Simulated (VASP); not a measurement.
**CeSiPt3 with PBEsol + D3(BJ) + U: from relaxation to properties**

Wanted: the relaxed cell of CeSiPt3 and its properties. The steps: magnetic order: ferromagnetic, magnetic order: antiferromagnetic, q = (0, 0, 1/2), magnetic order: antiferromagnetic, q = (1/2, 1/2, 1/2), magnetic order: antiferromagnetic, q = (1/2, 1/2, 0), the orders side by side, relaxing cell and atoms (PBEsol + D3(BJ) + U), second relaxation, density, ELF and potential (PBEsol + D3(BJ) + U), bands along the symmetry lines (PBEsol + D3(BJ) + U), total and projected DOS (PBEsol + D3(BJ) + U), zone-centre phonons (PBEsol + D3(BJ) + U), volume scan with PBEsol + D3(BJ) + U and fit for PBEsol + D3(BJ) + U. The start is a computed cell from the Materials Project.

Program: VASP 6.6.1. Level of theory: PBEsol with D3(BJ), DFT+U (Ce f 7 eV), spin-polarised from a ferromagnetic start (one magnetic atom a cell); plane waves and PAW (Ce, Si, Pt), in the first sound run; inputs show where later runs differ. Results are calculated unless marked as measured.

## (1) The structure

Symmetry: P4mm, No. 99, tetragonal system. Conventional cell: a = 4.077 Å, b = 4.077 Å, c = 5.493 Å, α = 90.00°, β = 90.00°, γ = 90.00°. Ce has 4 Pt at 2.97 Å and 4 Si at 3.29 Å nearest. Nearest to Si lie 6 Pt at 2.30 to 3.19 Å and 4 Ce at 3.29 Å. Pt has 2 Si at 2.39 Å nearest. Nearest to Pt lie 1 Si at 2.30 Å and 4 Pt at 2.82 Å and 4 Ce at 2.97 Å. Farther neighbours are not listed.

Coordinates:

```xyz
5
Lattice="4.0768 0.0000 0.0000 0.0000 4.0768 0.0000 0.0000 0.0000 5.4926" Properties=species:S:1:pos:R:3 pbc="T T T"
Ce    2.0384    2.0384    3.9644
Si    0.0000    0.0000    0.0594
Pt    2.0384    0.0000    1.3059
Pt    0.0000    2.0384    1.3059
Pt    0.0000    0.0000    3.2532
```

## (2) Magnetic order: ferromagnetic

The properties of a magnet depend on its order, so a few collinear patterns are compared first on the cell as listed, beginning with all moments parallel. PBEsol restores the gradient expansion of exchange and is tuned for the cells of solids. A dispersion term adds the long-range attraction that semilocal functionals lack. D3 with Becke-Johnson damping keeps a finite attraction at short range. A Hubbard U penalises fractional filling of the localised shell, which semilocal functionals favour.

Input file INCAR:

```
SYSTEM = CeSiPt3
PREC = Accurate
ENCUT = 400
EDIFF = 1E-06
NELM = 150
ISMEAR = 1
SIGMA = 0.2
LREAL = .FALSE.
ALGO = Normal
GGA = PS
IVDW = 12
NBANDS = 32
ISPIN = 2
MAGMOM = 1 0 0 0 0
LDAU = .TRUE.
LDAUTYPE = 2
LDAUL = 3 -1 -1
LDAUU = 7 0 0
LDAUJ = 0 0 0
LDAUPRINT = 1
LASPH = .TRUE.
LMAXMIX = 6
AMIX = 0.2
BMIX = 1E-04
AMIX_MAG = 0.8
BMIX_MAG = 1E-04
LORBIT = 11
LWAVE = .FALSE.
LCHARG = .FALSE.
KPAR = 8
ISIF = 2
```

Input file POSCAR:

```
CeSiPt3
1.0
    4.0768344100      0.0000000000      0.0000000000
    0.0000000000      4.0768344100      0.0000000000
    0.0000000000      0.0000000000      5.4925742800
Ce Si Pt
1 1 3
Direct
    0.5000000000      0.5000000000      0.7217771000
    0.0000000000      0.0000000000      0.0108211200
    0.5000000000      0.0000000000      0.2377544100
    0.0000000000      0.5000000000      0.2377544100
    0.0000000000      0.0000000000      0.5922929500
```

Input file KPOINTS:

```
Automatic mesh
0
Gamma
6 6 4
0 0 0
```

The projector-augmented-wave data sets are Ce, Si and Pt (PBE family, release 64).

Command:

```bash
$ mpirun -np 8 vasp_std
```

Log:

```text
[banner, memory and clock lines left out]
running    8 mpi-ranks, on    1 nodes
 distrk:  each k-point on    1 cores,    8 groups
 distr:  one band on    1 cores,    1 groups

 POSCAR found type information on POSCAR CeSiPt
 POSCAR found :  3 types and       5 ions
|                                                                             |
|           W    W    AA    RRRRR   N    N  II  N    N   GGGG   !!!           |
|           W    W   A  A   R    R  NN   N  II  NN   N  G    G  !!!           |
|           W    W  A    A  R    R  N N  N  II  N N  N  G       !!!           |
|           W WW W  AAAAAA  RRRRR   N  N N  II  N  N N  G  GGG   !            |
|           WW  WW  A    A  R   R   N   NN  II  N   NN  G    G                |
|           W    W  A    A  R    R  N    N  II  N    N   GGGG   !!!           |
|                                                                             |
|     For optimal performance we recommend to set                             |
|       NCORE = 2 up to number-of-cores-per-socket                            |
|     NCORE specifies how many cores store one orbital (NPAR=cpu/NCORE).      |
|     This setting can greatly improve the performance of VASP for DFT.       |
|     The default, NCORE=1 might be grossly inefficient on modern             |
|     multi-core architectures or massively parallel machines. Do your        |
|     Unfortunately you need to use the default for GW and RPA                |
|     calculations (for HF NCORE is supported but not extensively tested      |
|     yet).                                                                   |
|                                                                             |

|                                                                             |
|               ----> ADVICE to this user running VASP <----                  |
|                                                                             |
|     You enforced a specific xc type in the INCAR file but a different       |
|     [... a line on the potential file left out ...]
|     I HOPE YOU KNOW WHAT YOU ARE DOING!                                     |
|                                                                             |

 LDA part: xc-table for (Slater+PW92), standard interpolation
 POSCAR, INCAR and KPOINTS ok, starting setup
 FFT: planning ... GRIDC
 FFT: planning ... GRID_SOFT
 FFT: planning ... GRID
 WAVECAR not read
 entering main loop
       N       E                     dE             d eps       ncg     rms          rms(c)
DAV:   1     0.340107591435E+03    0.34011E+03   -0.16735E+04  3848   0.129E+03
DAV:   2     0.353406485836E+01   -0.33657E+03   -0.28634E+03  4576   0.299E+02
DAV:   3    -0.384596318186E+02   -0.41994E+02   -0.40133E+02  5448   0.101E+02
DAV:   4    -0.400701947707E+02   -0.16106E+01   -0.15915E+01  6472   0.207E+01
DAV:   5    -0.401404528627E+02   -0.70258E-01   -0.70168E-01  5648   0.364E+00    0.216E+01
DAV:   6    -0.366226483930E+02    0.35178E+01   -0.97012E+00  5048   0.167E+01    0.128E+01
DAV:   7    -0.360608804572E+02    0.56177E+00   -0.40896E+00  6064   0.139E+01    0.770E+00
DAV:   8    -0.358890822450E+02    0.17180E+00   -0.15036E+00  6712   0.103E+01    0.622E+00
DAV:   9    -0.357987668059E+02    0.90315E-01   -0.35299E-01  5712   0.417E+00    0.346E+00
DAV:  10    -0.357923275170E+02    0.64393E-02   -0.58630E-02  5552   0.126E+00    0.158E+00
DAV:  11    -0.357959611896E+02   -0.36337E-02   -0.51442E-02  5624   0.186E+00    0.781E-01
DAV:  12    -0.358526555612E+02   -0.56694E-01   -0.27334E-02  6288   0.103E+00    0.322E+00
DAV:  13    -0.358130405700E+02    0.39615E-01   -0.10047E-02  5760   0.875E-01    0.209E+00
DAV:  14    -0.357974458741E+02    0.15595E-01   -0.12019E-02  5992   0.759E-01    0.129E+00
DAV:  15    -0.357938750390E+02    0.35708E-02   -0.43622E-03  5512   0.659E-01    0.814E-01
DAV:  16    -0.357906884812E+02    0.31866E-02   -0.59044E-03  5960   0.441E-01    0.546E-01
DAV:  17    -0.357908400968E+02   -0.15162E-03   -0.42497E-04  5712   0.175E-01    0.453E-01
DAV:  18    -0.357906345401E+02    0.20556E-03   -0.19447E-04  5928   0.124E-01    0.375E-01
DAV:  19    -0.357903153374E+02    0.31920E-03   -0.16692E-03  5408   0.437E-01    0.116E-01
DAV:  20    -0.357903783750E+02   -0.63038E-04   -0.76002E-04  6920   0.194E-01    0.239E-02
DAV:  21    -0.357903857807E+02   -0.74057E-05   -0.48272E-05  5496   0.430E-02    0.338E-02
DAV:  22    -0.357903912521E+02   -0.54714E-05   -0.81000E-06  5392   0.206E-02    0.349E-02
DAV:  23    -0.357903952849E+02   -0.40328E-05   -0.14413E-05  5408   0.361E-02    0.217E-02
DAV:  24    -0.357903938984E+02    0.13865E-05   -0.21926E-06  3416   0.997E-03    0.196E-02
DAV:  25    -0.357903927170E+02    0.11814E-05   -0.16852E-06  4504   0.114E-02    0.133E-02
DAV:  26    -0.357903919434E+02    0.77364E-06   -0.10627E-06  3816   0.869E-03
   1 F= -.38800359E+02 E0= -.38803659E+02  d E =0.989916E-02  mag=     0.0002
```

The job ended after 24 s (8 MPI ranks of Intel Xeon 6975P-C (Granite Rapids), shared host; peak memory 2.4 GiB; 3.1 min of CPU time).

The logs omit lines about the potential files and the build; timing stands in the text.

Parts of OUTCAR (step 2):

```text
ion  position               nearest neighbor table
   1  0.500  0.500  0.722-   5 2.97   5 2.97   5 2.97   5 2.97
   2  0.000  0.000  0.011-   5 2.30   4 2.39   3 2.39   4 2.39   3 2.39   5 3.19
   3  0.500  0.000  0.238-   2 2.39   2 2.39   5 2.82   5 2.82   4 2.88   4 2.88   4 2.88   4 2.88

  LATTYP: Found a simple tetragonal cell.
 ALAT       =     4.0768344100
 C/A-ratio  =     1.3472645017

 Subroutine GETGRP returns: Found  8 space group operations
 (whereof  8 operations were pure point group operations)

The static configuration has the point symmetry C_4v.

 Found     30 irreducible k-points:

   k-points           NKPTS =     30   k-points in BZ     NKDIM =     30   number of bands    NBANDS=     32

   dimension x,y,z NGX =    28 NGY =   28 NGZ =   36
   dimension x,y,z NGXF=    56 NGYF=   56 NGZF=   72

   ENCUT  =  400.0 eV  29.40 Ry    5.42 a.u.   6.65  6.65  8.96*2*pi/ulx,y,z

   NELECT =      46.0000    total number of electrons

 k-points in reciprocal lattice and weights: Automatic mesh
   0.00000000  0.00000000  0.00000000       0.007
   0.16666667  0.00000000  0.00000000       0.028
   0.33333333  0.00000000  0.00000000       0.028
   0.50000000  0.00000000  0.00000000       0.014
   0.16666667  0.16666667  0.00000000       0.028
   0.33333333  0.16666667  0.00000000       0.056
   0.50000000  0.16666667  0.00000000       0.028
   0.33333333  0.33333333  0.00000000       0.028
   0.50000000  0.33333333  0.00000000       0.028
[...]
0.50000000  0.33333333  0.50000000       0.028
   0.50000000  0.50000000  0.50000000       0.007

atom =   1  type =  1  l = 3

 onsite density matrix

spin component  1

  0.0594  0.0000 -0.0473 -0.0000 -0.0000  0.0000 -0.0000
  0.0000  0.0130  0.0000  0.0000 -0.0000  0.0000 -0.0000
 -0.0473  0.0000  0.0761  0.0000 -0.0000  0.0000 -0.0000
 -0.0000  0.0000  0.0000  0.0121  0.0000 -0.0000  0.0000
 -0.0000 -0.0000 -0.0000  0.0000  0.0761  0.0000  0.0473
  0.0000  0.0000  0.0000 -0.0000  0.0000  0.0176 -0.0000
 -0.0000 -0.0000 -0.0000  0.0000  0.0473 -0.0000  0.0594

spin component  2

  0.0592  0.0000 -0.0472 -0.0000 -0.0000  0.0000 -0.0000
  0.0000  0.0130  0.0000  0.0000 -0.0000  0.0000 -0.0000
 -0.0472  0.0000  0.0760  0.0000  0.0000  0.0000 -0.0000
 -0.0000  0.0000  0.0000  0.0121  0.0000 -0.0000  0.0000
 -0.0000 -0.0000  0.0000  0.0000  0.0760 -0.0000  0.0472
  0.0000  0.0000  0.0000 -0.0000 -0.0000  0.0176 -0.0000
 -0.0000 -0.0000 -0.0000  0.0000  0.0472 -0.0000  0.0592

 occupancies and eigenvectors

  o =  0.0121  v =  0.0000  0.0000  0.0000  0.0000  0.0000  0.0000  0.0000  0.0000  0.0000  0.0000 -1.0000 -0.0000 -0.0000 -0.0000      0.0000  0.0000  0.0000  0.0000  0.0000  0.0000  0.0000  0.0000  0.0000  0.0000  0.0000  0.0000  0.0000  0.0000
  o =  0.0121  v =  0.0000  0.0000  0.0000 -1.0000  0.0000  0.0000 -0.0000  0.0000  0.0000  0.0000  0.0000  0.0000  0.0000  0.0000      0.0000  0.0000  0.0000  0.0000  0.0000  0.0000  0.0000  0.0000  0.0000  0.0000  0.0000  0.0000  0.0000  0.0000
  o =  0.0130  v =  0.0000 -1.0000  0.0000 -0.0000 -0.0000  0.0000  0.0000  0.0000  0.0000  0.0000  0.0000  0.0000  0.0000  0.0000      0.0000  0.0000  0.0000  0.0000  0.0000  0.0000  0.0000  0.0000  0.0000  0.0000  0.0000  0.0000  0.0000  0.0000
  o =  0.0130  v =  0.0000  0.0000  0.0000  0.0000  0.0000  0.0000  0.0000  0.0000 -1.0000  0.0000 -0.0000 -0.0000  0.0000  0.0000      0.0000  0.0000  0.0000  0.0000  0.0000  0.0000  0.0000  0.0000  0.0000  0.0000  0.0000  0.0000  0.0000  0.0000
  o =  0.0176  v =  0.0000  0.0000  0.0000  0.0000  0.0000  0.0000  0.0000  0.0000 -0.0000 -0.0000  0.0000 -0.0000 -1.0000  0.0000      0.0000  0.0000  0.0000  0.0000  0.0000  0.0000  0.0000  0.0000  0.0000  0.0000  0.0000  0.0000  0.0000  0.0000
  o =  0.0176  v =  0.0000 -0.0000 -0.0000 -0.0000 -0.0000 -1.0000  0.0000  0.0000  0.0000  0.0000  0.0000  0.0000  0.0000  0.0000      0.0000  0.0000  0.0000  0.0000  0.0000  0.0000  0.0000  0.0000  0.0000  0.0000  0.0000  0.0000  0.0000  0.0000
  o =  0.0197  v =  0.0000  0.0000  0.0000  0.0000  0.0000  0.0000  0.0000 -0.7666  0.0000 -0.6421 -0.0000 -0.0000  0.0000 -0.0000      0.0000  0.0000  0.0000  0.0000  0.0000  0.0000  0.0000  0.0000  0.0000  0.0000  0.0000  0.0000  0.0000  0.0000
  o =  0.0197  v =  0.0000  0.0000  0.0000  0.0000  0.0000  0.0000  0.0000  0.0000 -0.0000 -0.0000 -0.0000  0.6421 -0.0000 -0.7666      0.0000  0.0000  0.0000  0.0000  0.0000  0.0000  0.0000  0.0000  0.0000  0.0000  0.0000  0.0000  0.0000  0.0000
  o =  0.0197  v = -0.7661  0.0000 -0.6428 -0.0000 -0.0000  0.0000 -0.0000  0.0000  0.0000  0.0000  0.0000  0.0000  0.0000  0.0000      0.0000  0.0000  0.0000  0.0000  0.0000  0.0000  0.0000  0.0000  0.0000  0.0000  0.0000  0.0000  0.0000  0.0000
  o =  0.0197  v =  0.0000 -0.0000 -0.0000  0.0000  0.6428 -0.0000 -0.7661  0.0000  0.0000  0.0000  0.0000  0.0000  0.0000  0.0000      0.0000  0.0000  0.0000  0.0000  0.0000  0.0000  0.0000  0.0000  0.0000  0.0000  0.0000  0.0000  0.0000  0.0000
  o =  0.1156  v =  0.0000  0.0000  0.0000  0.0000  0.0000  0.0000  0.0000 -0.6421  0.0000  0.7666  0.0000  0.0000 -0.0000  0.0000      0.0000  0.0000  0.0000  0.0000  0.0000  0.0000  0.0000  0.0000  0.0000  0.0000  0.0000  0.0000  0.0000  0.0000
  o =  0.1156  v =  0.0000  0.0000  0.0000  0.0000  0.0000  0.0000  0.0000  0.0000  0.0000 -0.0000 -0.0000  0.7666  0.0000  0.6421      0.0000  0.0000  0.0000  0.0000  0.0000  0.0000  0.0000  0.0000  0.0000  0.0000  0.0000  0.0000  0.0000  0.0000
  o =  0.1158  v =  0.0000  0.0000 -0.0000  0.0000  0.7661  0.0000  0.6428  0.0000  0.0000  0.0000  0.0000  0.0000  0.0000  0.0000      0.0000  0.0000  0.0000  0.0000  0.0000  0.0000  0.0000  0.0000  0.0000  0.0000  0.0000  0.0000  0.0000  0.0000
  o =  0.1158  v = -0.6428  0.0000  0.7661  0.0000  0.0000 -0.0000  0.0000  0.0000  0.0000  0.0000  0.0000  0.0000  0.0000  0.0000      0.0000  0.0000  0.0000  0.0000  0.0000  0.0000  0.0000  0.0000  0.0000  0.0000  0.0000  0.0000  0.0000  0.0000

 average (electrostatic) potential at core
       1 -76.9787       2 -79.4684       3 -64.4090       4 -64.4090       5 -64.4277

 E-fermi :   9.7742

 spin component 1
 k-point     1 :       0.0000    0.0000    0.0000
  band No.  band energies     occupation
    ...
     20       8.0309      1.00000
     21       8.1638      1.00000
     22       9.3783      1.00854
     23       9.7070      0.76735
     24       9.7070      0.76735
     25      10.1720     -0.00829
     26      10.1720     -0.00829
     27      10.4067     -0.00004
     28      10.7836     -0.00000
     29      10.8177     -0.00000
    ...

 k-point     2 :       0.1667    0.0000    0.0000
  band No.  band energies     occupation
    ...
     19       7.6601      1.00000
     20       7.8565      1.00000
     21       8.4676      1.00000
     22       8.5279      1.00000
     23       9.0901      1.00001
     24      10.0535     -0.03191
     25      10.1401     -0.01334
     26      10.2808     -0.00100
     27      10.4705     -0.00000
     28      10.7745     -0.00000
    ...

 k-point     3 :       0.3333    0.0000    0.0000
  band No.  band energies     occupation
    ...
     19       7.1749      1.00000
     20       7.6664      1.00000
     21       7.7656      1.00000
     22       8.4270      1.00000
     23       9.2896      1.00162
     24      10.0895     -0.02417
     25      10.1931     -0.00583
     26      10.3040     -0.00058
     27      10.5274     -0.00000
     28      10.7547     -0.00000
    ...

 k-point     4 :       0.5000    0.0000    0.0000
  band No.  band energies     occupation
    ...
     19       7.2797      1.00000
     20       7.3289      1.00000
     21       7.4261      1.00000
     22       8.5191      1.00000
     23       9.7384      0.64888
     24      10.0740     -0.02771
     25      10.1406     -0.01324
     26      10.1477     -0.01197
     27      10.5673     -0.00000
     28      10.7441     -0.00000
    ...

 k-point     5 :       0.1667    0.1667    0.0000
  band No.  band energies     occupation
    ...
     19       7.5769      1.00000
     20       7.7745      1.00000
     21       7.9884      1.00000
     22       8.7320      1.00000
     23       9.1640      1.00007
     24      10.0668     -0.02927
     25      10.1410     -0.01317
     26      10.1897     -0.00618
     27      10.5341     -0.00000
     28      10.7679     -0.00000
    ...

 k-point     6 :       0.3333    0.1667    0.0000
  band No.  band energies     occupation
    ...
     19       7.3002      1.00000
     20       7.3981      1.00000
     21       7.6385      1.00000
     22       8.7466      1.00000
     23       9.2218      1.00033
     24      10.0655     -0.02956
     25      10.2326     -0.00279
     26      10.2543     -0.00179
     27      10.6087     -0.00000
     28      10.7604     -0.00000
    ...

 Edisp (eV)   -3.00997

  Total      -6.35776    -6.35776    -5.24655     0.00000     0.00000     0.00000
  in kB    -111.58160  -111.58160   -92.07938     0.00000     0.00000     0.00000
  external pressure =     -105.08 kB  Pullay stress =        0.00 kB

  energy-cutoff  :      400.00
  volume of cell :       91.29
      direct lattice vectors                 reciprocal lattice vectors
     4.076834410  0.000000000  0.000000000     0.245288354  0.000000000  0.000000000
     0.000000000  4.076834410  0.000000000     0.000000000  0.245288354  0.000000000
     0.000000000  0.000000000  5.492574280     0.000000000  0.000000000  0.182063992

 POSITION                                       TOTAL-FORCE (eV/Angst)
 -----------------------------------------------------------------------------------
      2.03842      2.03842      3.96441        -0.000000      0.000000      0.112111
      0.00000      0.00000      0.05944         0.000000      0.000000     -0.215791
      2.03842      0.00000      1.30588        -0.000000      0.000000      0.244887
      0.00000      2.03842      1.30588        -0.000000     -0.000000      0.244887
      0.00000      0.00000      3.25321         0.000000     -0.000000     -0.386095
 -----------------------------------------------------------------------------------
    total drift:                               -0.000000     -0.000000      0.000304

  FREE ENERGIE OF THE ION-ELECTRON SYSTEM (eV)
  ---------------------------------------------------
  free  energy   TOTEN  =       -38.8003590450 eV

  energy  without entropy=      -38.8102582083  energy(sigma->0) =      -38.80365877

 total charge
# of ion       s       p       d       f       tot
--------------------------------------------------
    1        1.999   5.724   0.994   0.624   9.341
    2        0.738   0.900   0.000   0.000   1.638
    3        0.678   0.616   8.072   0.000   9.367
    4        0.678   0.616   8.072   0.000   9.367
    5        0.799   0.600   8.116   0.000   9.515
--------------------------------------------------
tot          4.893   8.457  25.254   0.624  39.228

 magnetization (x)
# of ion       s       p       d       f       tot
--------------------------------------------------
    1       -0.000  -0.000   0.000   0.001   0.001
    2        0.000  -0.000   0.000   0.000  -0.000
    3       -0.000   0.000  -0.000   0.000  -0.000
    4       -0.000   0.000  -0.000   0.000  -0.000
    5       -0.000   0.000  -0.000   0.000  -0.000
--------------------------------------------------
tot         -0.000   0.000  -0.000   0.001   0.001

[... 6 further parts left out ...]
```

The k-mesh is coarse for a metal. DFT+U on an f shell has many metastable occupations, and no search among them was made. The PAW data sets were made with PBE, which is usual practice but a small mismatch for other functionals. At this level the cell is under a tension of 10.5 GPa, so at these settings it is away from equilibrium. Dispersion corrections of this kind ignore metallic screening and tend to overbind metals.

This step gave:

```
SCF cycles              : 26
electrons               : 46
bands                   : 32
irreducible k-points    : 30
symmetry operations     : 8
free energy (TOTEN)     : -38.80 eV
energy at zero smearing : -38.80 eV
Fermi energy            : 9.774 eV
pressure                : -10.51 GPa
metallic                : yes
```

Spin moment in the PAW sphere by atom:

```tsv
atom	spin moment in the PAW sphere (μB)
Ce1	0.0010
Si2	0.0000
Pt3	0.0000
Pt4	0.0000
Pt5	0.0000
```

Force by atom:

```tsv
atom	x (eV/Å)	y (eV/Å)	z (eV/Å)	size
Ce1	0.000	0.000	0.112	0.112
Si2	0.000	0.000	-0.216	0.216
Pt3	0.000	0.000	0.245	0.245
Pt4	0.000	0.000	0.245	0.245
Pt5	0.000	0.000	-0.386	0.386
```

The moments fall under 0.1 μB, and the mesh shows no gap.

(Continued in part 2 of 13.)

[Lines on the potential files, build, host, timing and source positions are cut from VASP's logs without a mark.]

[Logs are printed without paths, hosts, clocks, repeated set-up lines and the standing remarks that a program may print on its own settings, such as how far it seeks lower states.]

[Hosts, paths, dates, database ids (printed as entryN), source tags and the programs' standing remarks are cut or masked in the printed files.]

[A measured line is paired with the nearest computed mode of its activity, which favours agreement.]

[In band tables of VASP the shares of atoms and orbitals are scaled to a sum of 1 inside the atoms' spheres.]
